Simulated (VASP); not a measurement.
# NiAgO2 (P6_3/mmc) in VASP: single point with PBEsol

Aim: the single point of NiAgO2 with PBEsol.

All numbers are computed with VASP 6.6.1; they aren't measurements. Logs are shortened: lines on timing, memory, paths and dates and some standing lists are left out, and cuts for length are marked.

**1. The cell of the first run**

The structure is hexagonal, space group P6_3/mmc (No. 194). The conventional cell has a = 2.902 Å, b = 2.902 Å, c = 12.175 Å, α = 90.00°, β = 90.00°, γ = 120.00°. Within 2.6 Å of Ni (site symmetry -3m) lie 6 O at 1.93 Å. Within 3.0 Å of Ag (site symmetry -6m2) lie 2 O at 2.08 Å and 6 Ag at 2.90 Å. Within 2.6 Å of O (site symmetry 3m) lie 3 Ni at 1.93 Å and 1 Ag at 2.08 Å and 3 O at 2.55 Å.

**2. Single point, PBEsol, collinear spin, ferromagnetic start**

INCAR reads:

```
SYSTEM = NiAgO2
PREC     = Accurate       ! precision mode
ENCUT    = 520            ! plane-wave cutoff, eV
EDIFF    = 1E-7           ! SCF threshold, eV
ISMEAR   = -1             ! smearing method
SIGMA    = 0.05           ! smearing width, eV
LREAL    = .FALSE.        ! projectors in reciprocal space
LASPH    = .TRUE.         ! aspherical terms in the spheres
NELM     = 150            ! most SCF steps
ALGO     = Normal         ! electronic algorithm
ISIF     = 2              ! what is computed and relaxed
LWAVE    = .FALSE.        ! write WAVECAR
LCHARG   = .FALSE.        ! write CHGCAR
ISPIN    = 2              ! spin polarisation
MAGMOM   = 1.5 1.5 0 0 0 0 0 0 ! initial moments
LORBIT   = 11             ! projections on sites
LMAXMIX  = 4              ! l up to which the mixer works
GGA      = PS             ! functional
NBANDS   = 47             ! bands
```

KPOINTS reads:

```
regular mesh
0
G
  10 10 3
  0 0 0
```

POSCAR reads:

```
NiAgO2
1.0
    2.9021168126     -0.0000002793      0.0000000000
   -1.4510581644      2.5133070241      0.0000000000
    0.0000000000      0.0000000000     12.1748159275
Ni Ag O
2 2 4
Direct
    0.0000000000      0.0000000000      0.5000000000
    0.0000000000      0.0000000000      0.0000000000
    0.6666666667      0.3333333333      0.7500000000
    0.3333333333      0.6666666667      0.2500000000
    0.3333333333      0.6666666667      0.4211115796
    0.6666666667      0.3333333333      0.9211115796
    0.6666666667      0.3333333333      0.5788884204
    0.3333333333      0.6666666667      0.0788884204
```

Potentials or basis: VASP PAW PBE potentials, release 64 (Ni, Ag, O).

On the command line:

```sh
$ cat potpaw_PBE.64/Ni/POTCAR potpaw_PBE.64/Ag/POTCAR potpaw_PBE.64/O/POTCAR > POTCAR
$ mpirun -np 1 vasp_std > vasp.out
```

OUTCAR:

```text
SYSTEM = NiAgO2
   PREC = Accurate
   ENCUT = 520
   EDIFF = 1E-7
   ISMEAR = -1
   LREAL = .FALSE.
   LASPH = .TRUE.
   NELM = 150
   ISIF = 2
   ISPIN = 2
   LORBIT = 11
   GGA = PS

 ion  position               nearest neighbor table
   1  0.000  0.000  0.500-   5 1.93   7 1.93   5 1.93   7 1.93   7 1.93   5 1.93
   2  0.000  0.000  0.000-   6 1.93   8 1.93   8 1.93   6 1.93   6 1.93   8 1.93
   3  0.667  0.333  0.750-   6 2.08   7 2.08
   4  0.333  0.667  0.250-   5 2.08   8 2.08
   5  0.333  0.667  0.421-   1 1.93   1 1.93   1 1.93   4 2.08
   6  0.667  0.333  0.921-   2 1.93   2 1.93   2 1.93   3 2.08
   7  0.667  0.333  0.579-   1 1.93   1 1.93   1 1.93   3 2.08
   8  0.333  0.667  0.079-   2 1.93   2 1.93   2 1.93   4 2.08

  LATTYP: Found a hexagonal cell.
 ALAT       =     2.9021168126
 C/A-ratio  =     4.1951502002

  Lattice vectors:

 A1 = (   2.9021168126,  -0.0000002793,   0.0000000000)
 A2 = (  -1.4510581644,   2.5133070241,   0.0000000000)
 A3 = (   0.0000000000,   0.0000000000,  12.1748159275)

Analysis of symmetry for initial positions (statically):
=====================================================================
 Subroutine PRICEL returns:
 Original cell was already a primitive cell.

 Routine SETGRP: Setting up the symmetry group for a
 hexagonal supercell.

 Subroutine GETGRP returns: Found 24 space group operations
 (whereof 12 operations were pure point group operations)
 out of a pool of 24 trial point group operations.

The static configuration has the point symmetry D_3d.
 The point group associated with its full space group is D_6h.

Analysis of symmetry for dynamics (positions and initial velocities):
=====================================================================
 Subroutine PRICEL returns:
 Original cell was already a primitive cell.

 Routine SETGRP: Setting up the symmetry group for a
 hexagonal supercell.

 Subroutine GETGRP returns: Found 24 space group operations
 (whereof 12 operations were pure point group operations)
 out of a pool of 24 trial point group operations.

The dynamic configuration has the point symmetry D_3d.
 The point group associated with its full space group is D_6h.

Analysis of structural, dynamic, and magnetic symmetry:
=====================================================================
 Subroutine PRICEL returns:
 Original cell was already a primitive cell.

 Routine SETGRP: Setting up the symmetry group for a
 hexagonal supercell.

 Subroutine GETGRP returns: Found 24 space group operations
 (whereof 12 operations were pure point group operations)
 out of a pool of 24 trial point group operations.

The overall configuration has the point symmetry D_3d.
 The point group associated with its full space group is D_6h.

 Subroutine INISYM returns: Found 24 space group operations
 (whereof 12 operations are pure point group operations),
 and found     1 'primitive' translations

----------------------------------------------------------------------------------------

                                     Primitive cell

  volume of cell :      88.8020

  direct lattice vectors                    reciprocal lattice vectors
     2.902116813 -0.000000279  0.000000000     0.344576087  0.198941052  0.000000000
    -1.451058164  2.513307024  0.000000000     0.000000038  0.397882171  0.000000000
     0.000000000  0.000000000 12.174815927     0.000000000  0.000000000  0.082136765

  length of vectors
     2.902116813  2.902116813 12.174815927     0.397882171  0.397882171  0.082136765

  position of ions in fractional coordinates (direct lattice)
     0.000000000  0.000000000  0.500000000
     0.000000000  0.000000000  0.000000000
     0.666666667  0.333333333  0.750000000
     0.333333333  0.666666667  0.250000000
     0.333333333  0.666666667  0.421111580
     0.666666667  0.333333333  0.921111580
     0.666666667  0.333333333  0.578888420
     0.333333333  0.666666667  0.078888420

  ion indices of the primitive-cell ions
   primitive index   ion index
                 1           1
                 2           2
                 3           3
                 4           4
                 5           5
                 6           6
                 7           7
                 8           8

----------------------------------------------------------------------------------------

 KPOINTS: regular mesh

Automatic generation of k-mesh.
 Grid dimensions read from file:
 generate k-points for:   10   10    3

 Generating k-lattice:

  Cartesian coordinates                     Fractional coordinates (reciprocal lattice)
     0.034457609  0.019894105  0.000000000     0.100000000  0.000000000  0.000000000
     0.000000004  0.039788217  0.000000000    -0.000000000  0.100000000  0.000000000
     0.000000000  0.000000000  0.027378922     0.000000000  0.000000000  0.333333333

  Length of vectors
     0.039788217  0.039788217  0.027378922

  Shift w.r.t. Gamma in fractional coordinates (k-lattice)
     0.000000000  0.000000000  0.000000000

 Subroutine IBZKPT returns following result:
 ===========================================

 Found     28 irreducible k-points:

 Following reciprocal coordinates:
            Coordinates               Weight
  0.000000  0.000000  0.000000      1.000000
  0.100000 -0.000000  0.000000      6.000000
  0.200000 -0.000000  0.000000      6.000000
  0.300000  0.000000  0.000000      6.000000
  0.400000 -0.000000  0.000000      6.000000
  0.500000 -0.000000  0.000000      3.000000
[... 16 lines left out ...]
  0.300000  0.100000  0.333333     24.000000
  0.400000  0.100000  0.333333     24.000000
 [... further k-points ...]
   k-points           NKPTS =     28   k-points in BZ     NKDIM =     28   number of bands    NBANDS=     47
   number of dos      NEDOS =    301   number of ions     NIONS =      8
   total plane-waves  NPLWV =  55296
   dimension x,y,z NGX =    24 NGY =   24 NGZ =   96
   dimension x,y,z NGXF=    48 NGYF=   48 NGZF=  192
   ions per type =               2   2   4
   NGX,Y,Z   is equivalent  to a cutoff of  13.75, 13.75, 13.11 a.u.
   NGXF,Y,Z  is equivalent  to a cutoff of  27.50, 27.50, 26.22 a.u.
 SYSTEM =  NiAgO2
   PREC   = accura    normal or accurate (medium, high low for compatibility)
   ISTART =      0    job   : 0-new  1-cont  2-samecut
   ICHARG =      2    charge: 1-file 2-atom 10-const
   ISPIN  =      2    spin polarized calculation?
   LNONCOLLINEAR =      F non collinear calculations
   LSORBIT =      F    spin-orbit coupling
   LASPH  =      T    aspherical Exc in radial PAW
   ENCUT  =  520.0 eV  38.22 Ry    6.18 a.u.   5.40  5.40 22.64*2*pi/ulx,y,z
   NELM   =    150;   NELMIN=  2; NELMDL= -5     # of ELM steps
   EDIFF  = 0.1E-06   stopping-criterion for ELM
   LREAL  =      F    real-space projection
   EDIFFG = 0.1E-05   stopping-criterion for IOM
   NSW    =      0    number of steps for IOM
   IBRION =     -1    ionic relax: 0-MD 1-quasi-New 2-CG
   NFREE  =      0    steps in history (QN), initial steepest desc. (CG)
   ISIF   =      2    stress and relaxation
   ISYM   =      2    0-nonsym 1-usesym 2-fastsym
   POTIM  = 0.5000    time-step for ionic-motion
   TEBEG  =    0.0;   TEEND  =   0.0 temperature during run
   PSTRESS=    0.0 pullay stress
   NELECT =      66.0000    total number of electrons
   NUPDOWN=      -1.0000    fix difference up-down
   EMIN   =  10.00;   EMAX   =-10.00  energy-range for DOS
   EFERMI =   0.00;   METHOD = LEGACY
   ISMEAR =    -1;   SIGMA  =   0.05  broadening in eV -4-tet -1-fermi 0-gaus
   EFERMI_NEDOS =   21; number of points for ismear=-14 and -15
   IALGO  =     38    algorithm
   IMIX   =      4    mixing-type and parameters
     AMIX     =   0.40;   BMIX     =  1.00
     AMIX_MAG =   1.60;   BMIX_MAG =  1.00
  volume/ion in A,a.u.               =      11.10        74.91
  Fermi-wavevector in a.u.,A,eV,Ry     =   1.482911  2.802296 29.919568  2.199026
  Thomas-Fermi vector in A             =   2.596639
   LORBIT       =     11    0 simple, 1 ext, 2 COOP (PROOUT), +10 PAW based schemes
   GGA     = PS    functional components
   LHFCALC =     F    Hartree Fock is set to
   AEXX    =    0.0000 exact exchange contribution
   IVDW    =     0    specifies the selected vdW correction
   LEPSILON=     F    determine dielectric tensor
   LRPA    =     F    only Hartree local field effects (RPA)
 spin polarized calculation
  energy-cutoff  :      520.00
  volume of cell :       88.80
 maximum number of plane-waves:      2457
 NGX is ok and might be reduce to    24
   NGX = 11   NGY = 11   NGZ = 45

 number of electron      65.9999984 magnetization       1.4243661

 Free energy of the ion-electron system (eV)
  ---------------------------------------------------
  ext. energy  EPLUGINS =         0.00000000
  ---------------------------------------------------
  free energy    TOTEN  =       -44.70479069 eV

  energy without entropy =      -44.66228277  energy(sigma->0) =      -44.68353673

 E-fermi :   6.7750     XC(G=0): -12.2138

 val. band max:        6.7721887081   @ k =   0.3000   0.2000   0.0000
 cond. band min:       6.7803006252   @ k =   0.2000   0.1000   0.3333
 fundamental gap:      0.0081119171
 Fermi energy:         6.7750430462

 spin component 1

 k-point     1 :       0.0000    0.0000    0.0000
  band No.  band energies     occupation
      1     -13.7575      1.00000
      2     -13.6569      1.00000
      3     -12.1065      1.00000
      4     -11.9352      1.00000
      5      -1.5589      1.00000
      6      -0.4243      1.00000
[... 37 lines left out ...]
     44      17.7368      0.00000
     45      23.2398      0.00000
[... 1063 lines left out ...]
      5      -1.0164      1.00000
      6      -1.0050      1.00000
[... 37 lines left out ...]
     44      18.3975      0.00000
     45      18.6650      0.00000

 [... further k-points ...]

 spin component 2

 k-point     1 :       0.0000    0.0000    0.0000
  band No.  band energies     occupation
      1     -13.6437      1.00000
      2     -13.5414      1.00000
      3     -11.9902      1.00000
      4     -11.8156      1.00000
      5      -1.4545      1.00000
      6      -0.2926      1.00000
[... 37 lines left out ...]
     44      17.7853      0.00000
     45      23.2826      0.00000
[... 1063 lines left out ...]
      5      -0.9146      1.00000
      6      -0.9061      1.00000
[... 37 lines left out ...]
     44      18.4910      0.00000
     45      18.7466      0.00000

 [... further k-points ...]

 [bands above 45 left out]

------------------------ aborting loop because EDIFF is reached ----------------------------------------

  FORCE on cell =-STRESS in cart. coord.  units (eV):
  Direction    XX          YY          ZZ          XY          YZ          ZX
  --------------------------------------------------------------------------------------
  -------------------------------------------------------------------------------------
  Total        0.0441721      0.0441721     -0.1594582      0.0000000     -0.0000000      0.0000000
  in kB        0.7969588      0.7969588     -2.8769653      0.0000000     -0.0000000      0.0000000
  external PRESSURE =      -0.4276826 kB  Pullay stress =       0.0000000 kB

 VOLUME and BASIS-vectors are now :
 -----------------------------------------------------------------------------
  energy-cutoff  :      520.00
  volume of cell :       88.80
      direct lattice vectors                 reciprocal lattice vectors
     2.902116813 -0.000000279  0.000000000     0.344576087  0.198941052  0.000000000
    -1.451058164  2.513307024  0.000000000     0.000000038  0.397882171  0.000000000
     0.000000000  0.000000000 12.174815927     0.000000000  0.000000000  0.082136765

 POSITION                                       TOTAL-FORCE (eV/Angst)
 -----------------------------------------------------------------------------------
      0.00000      0.00000      6.08741        -0.000000      0.000000     -0.000000
      0.00000      0.00000      0.00000        -0.000000      0.000000     -0.000000
      1.45106      0.83777      9.13111        -0.000000     -0.000000     -0.000000
      0.00000      1.67554      3.04370        -0.000000      0.000000     -0.000000
      0.00000      1.67554      5.12696         0.000000     -0.000000     -0.061353
      1.45106      0.83777     11.21436        -0.000000      0.000000     -0.061353
      1.45106      0.83777      7.04786        -0.000000      0.000000      0.061353
      0.00000      1.67554      0.96045         0.000000     -0.000000      0.061353
 -----------------------------------------------------------------------------------
    total drift:                               -0.000000      0.000000      0.000000

  FREE ENERGIE OF THE ION-ELECTRON SYSTEM (eV)
  ---------------------------------------------------
  free  energy   TOTEN  =       -44.7047906884 eV

  energy  without entropy=      -44.6622827694  energy(sigma->0) =      -44.68353673

 total charge

# of ion       s       p       d       tot
------------------------------------------
    1        0.444   0.653   8.253   9.351
    2        0.444   0.653   8.253   9.351
    3        0.413   0.300   9.144   9.857
    4        0.413   0.300   9.144   9.857
    5        1.572   3.363   0.000   4.935
    6        1.572   3.363   0.000   4.935
    7        1.572   3.363   0.000   4.935
    8        1.572   3.363   0.000   4.935
--------------------------------------------------
tot          8.002  15.358  34.795  58.155

 magnetization (x)

# of ion       s       p       d       tot
------------------------------------------
    1       -0.001   0.001   0.531   0.531
    2       -0.001   0.001   0.531   0.531
    3        0.004   0.009  -0.000   0.012
    4        0.004   0.009  -0.000   0.012
    5        0.011   0.052   0.000   0.063
    6        0.011   0.052   0.000   0.063
    7        0.011   0.052   0.000   0.063
    8        0.011   0.052   0.000   0.063
--------------------------------------------------
tot          0.048   0.230   1.061   1.338
```

Wall time 4.8 min (1 thread of AMD EPYC 7R13 (Zen 3), shared host); peak memory 0.35 GiB.

What came out:

| Item | Value |
| --- | --- |
| Free energy | -44.7048 eV |
| Pressure | 0.0 GPa |
| Largest force | 0.061 eV/Å |
| Net moment | 1.42 μB per cell |
| Site moments | Ni +0.53; Ag +0.01; O +0.06 μB |
| Valence electrons inside the program's atomic spheres | Ni 9.35; Ag 9.86; O 4.93 |

Forces on the atoms (eV/Å):
```
Ni   0.000  0.000  0.000
Ni   0.000  0.000  0.000
Ag   0.000  0.000  0.000
Ag   0.000  0.000  0.000
O    0.000  0.000 -0.061
O    0.000  0.000 -0.061
O    0.000  0.000  0.061
O    0.000  0.000  0.061
```

Levels at points of the mesh, in eV from the Fermi level:
Spin up:
| k point | band 30 | band 31 | band 32 | band 33 | band 34 | band 35 | band 36 | band 37 | band 38 | band 39 |
| --- | --- | --- | --- | --- | --- | --- | --- | --- | --- | --- |
| (0.00, 0.00, 0.00) | -2.08 | -2.08 | -1.54 | 0.60 | 0.60 | 0.77 | 0.77 | 1.02 | 2.20 | 4.26 |
| (0.50, 0.00, 0.00) | -1.82 | -1.66 | -1.31 | -0.10 | 0.30 | 0.46 | 0.66 | 2.14 | 2.22 | 6.17 |
Spin down:
| k point | band 30 | band 31 | band 32 | band 33 | band 34 | band 35 |
| --- | --- | --- | --- | --- | --- | --- |
| (0.00, 0.00, 0.00) | -1.99 | -1.78 | -1.19 | 1.10 | 1.20 | 1.20 |
| (0.50, 0.00, 0.00) | -1.49 | -1.27 | -1.26 | 0.61 | 0.79 | 1.07 |

Caveat: the PAW data sets were made with another functional, which shifts forces and pressure a little; semilocal functionals often make such compounds metallic where correlation or magnetic order opens a gap, which also shifts bond lengths. With open d or f shells a metallic result of PBEsol can be an artefact of self-interaction; +U or a hybrid may open a gap.
